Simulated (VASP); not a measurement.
A VASP 6.6.1 single-point calculation on LiF

INCAR

```
ENCUT = 520
NBANDS = 12
LCHARG = .FALSE.
IBRION = -1
NSW = 0
ISIF = 2
NELM = 100
BMIX = 0.0001
PREC = Accurate
LREAL = .FALSE.
AMIX = 1.5
GGA = PE
LWAVE = .FALSE.
LASPH = .TRUE.
ISMEAR = -1
EDIFF = 1E-7
SIGMA = 0.02
IMIX = 1
```

KPOINTS

```
KPOINTS created by Atomic Simulation Environment
0
Gamma
10 10 10
0 0 0
```

POSCAR

```
Li F
 1.0000000000000000
     0.0000000000000000    1.9755189502999999    1.9755189502999999
     1.9755189502999999    0.0000000000000000    1.9755189502999999
     1.9755189502999999    1.9755189502999999    0.0000000000000000
 Li  F
   1   1
Cartesian
  0.0000000000000000  0.0000000000000000  0.0000000000000000
  1.9755189503000004  1.9755189503000004  1.9755189503000004
```

The recommended PBE PAW datasets give the neutral cell 10 valence electrons.

Command

```
mpirun -np 1 vasp_std
```

OSZICAR

```
N       E                     dE             d eps       ncg     rms          rms(c)
DAV:   1     0.314550015950E+02    0.31455E+02   -0.55405E+03  1184   0.867E+02
DAV:   2    -0.912499412109E+01   -0.40580E+02   -0.39809E+02  1348   0.191E+02
DAV:   3    -0.101140436355E+02   -0.98905E+00   -0.98690E+00  1480   0.262E+01
DAV:   4    -0.101229250672E+02   -0.88814E-02   -0.88812E-02  1324   0.263E+00
DAV:   5    -0.101230170434E+02   -0.91976E-04   -0.91976E-04  1440   0.202E-01    0.454E+00
DAV:   6    -0.143663795523E+02   -0.42434E+01   -0.42207E+01  1244   0.400E+01    0.156E+01
DAV:   7    -0.503091733445E+02   -0.35943E+02   -0.33388E+02  1208   0.128E+02    0.415E+01
DAV:   8    -0.243792705117E+03   -0.19348E+03   -0.23839E+03  1140   0.309E+02    0.955E+01
DAV:   9    -0.923398081815E+03   -0.67961E+03   -0.82837E+03  1728   0.381E+02    0.153E+02
DAV:  10    -0.170575948830E+04   -0.78236E+03   -0.16541E+04  1328   0.916E+02    0.195E+02
DAV:  11    -0.257161025531E+04   -0.86585E+03   -0.24676E+04  1908   0.424E+02    0.224E+02
DAV:  12    -0.323114093364E+04   -0.65953E+03   -0.28374E+04  1836   0.870E+02    0.236E+02
DAV:  13    -0.365765075928E+04   -0.42651E+03   -0.32719E+04  2248   0.521E+02    0.246E+02
DAV:  14    -0.392661689433E+04   -0.26897E+03   -0.32769E+04  1984   0.904E+02    0.254E+02
DAV:  15    -0.416624382748E+04   -0.23963E+03   -0.36597E+04  2256   0.658E+02    0.257E+02
DAV:  16    -0.431084254809E+04   -0.14460E+03   -0.35689E+04  2156   0.890E+02    0.269E+02
DAV:  17    -0.469891751948E+04   -0.38807E+03   -0.41798E+04  2256   0.842E+02    0.274E+02
DAV:  18    -0.464911193036E+04    0.49806E+02   -0.37730E+04  2244   0.862E+02    0.300E+02
```

Standard output (part)

```
POSCAR found type information on POSCAR LiF
 POSCAR found :  2 types and       2 ions
 LDA part: xc-table for (Slater+PW92), standard interpolation
 POSCAR, INCAR and KPOINTS ok, starting setup
 WAVECAR not read
 entering main loop
|     EEEEEEE  RRRRRR   RRRRRR   OOOOOOO  RRRRRR      ###     ###     ###     |
|     E        R     R  R     R  O     O  R     R     ###     ###     ###     |
|     E        R     R  R     R  O     O  R     R     ###     ###     ###     |
|     EEEEE    RRRRRR   RRRRRR   O     O  RRRRRR       #       #       #      |
|     E        R    R   R    R   O     O  R    R      ###     ###     ###     |
|     EEEEEEE  R     R  R     R  OOOOOOO  R     R     ###     ###     ###     |
|     ERROR FEXCP: supplied Exchange-correletion table                        |
|      is too small, maximal index : 4102                                     |
|       ---->  I REFUSE TO CONTINUE WITH THIS SICK JOB ... BYE!!! <----       |
```

VASP stopped with an error.

Why shouldn't this run be trusted?

Mixing far too strong. VASP stopped with an error.

Time and hardware: the VASP run behind this (2 atoms in its input) lasted 11 s of wall time on one MPI rank of Intel Xeon Platinum 8488C. The host was shared with other jobs, which can slow a run.
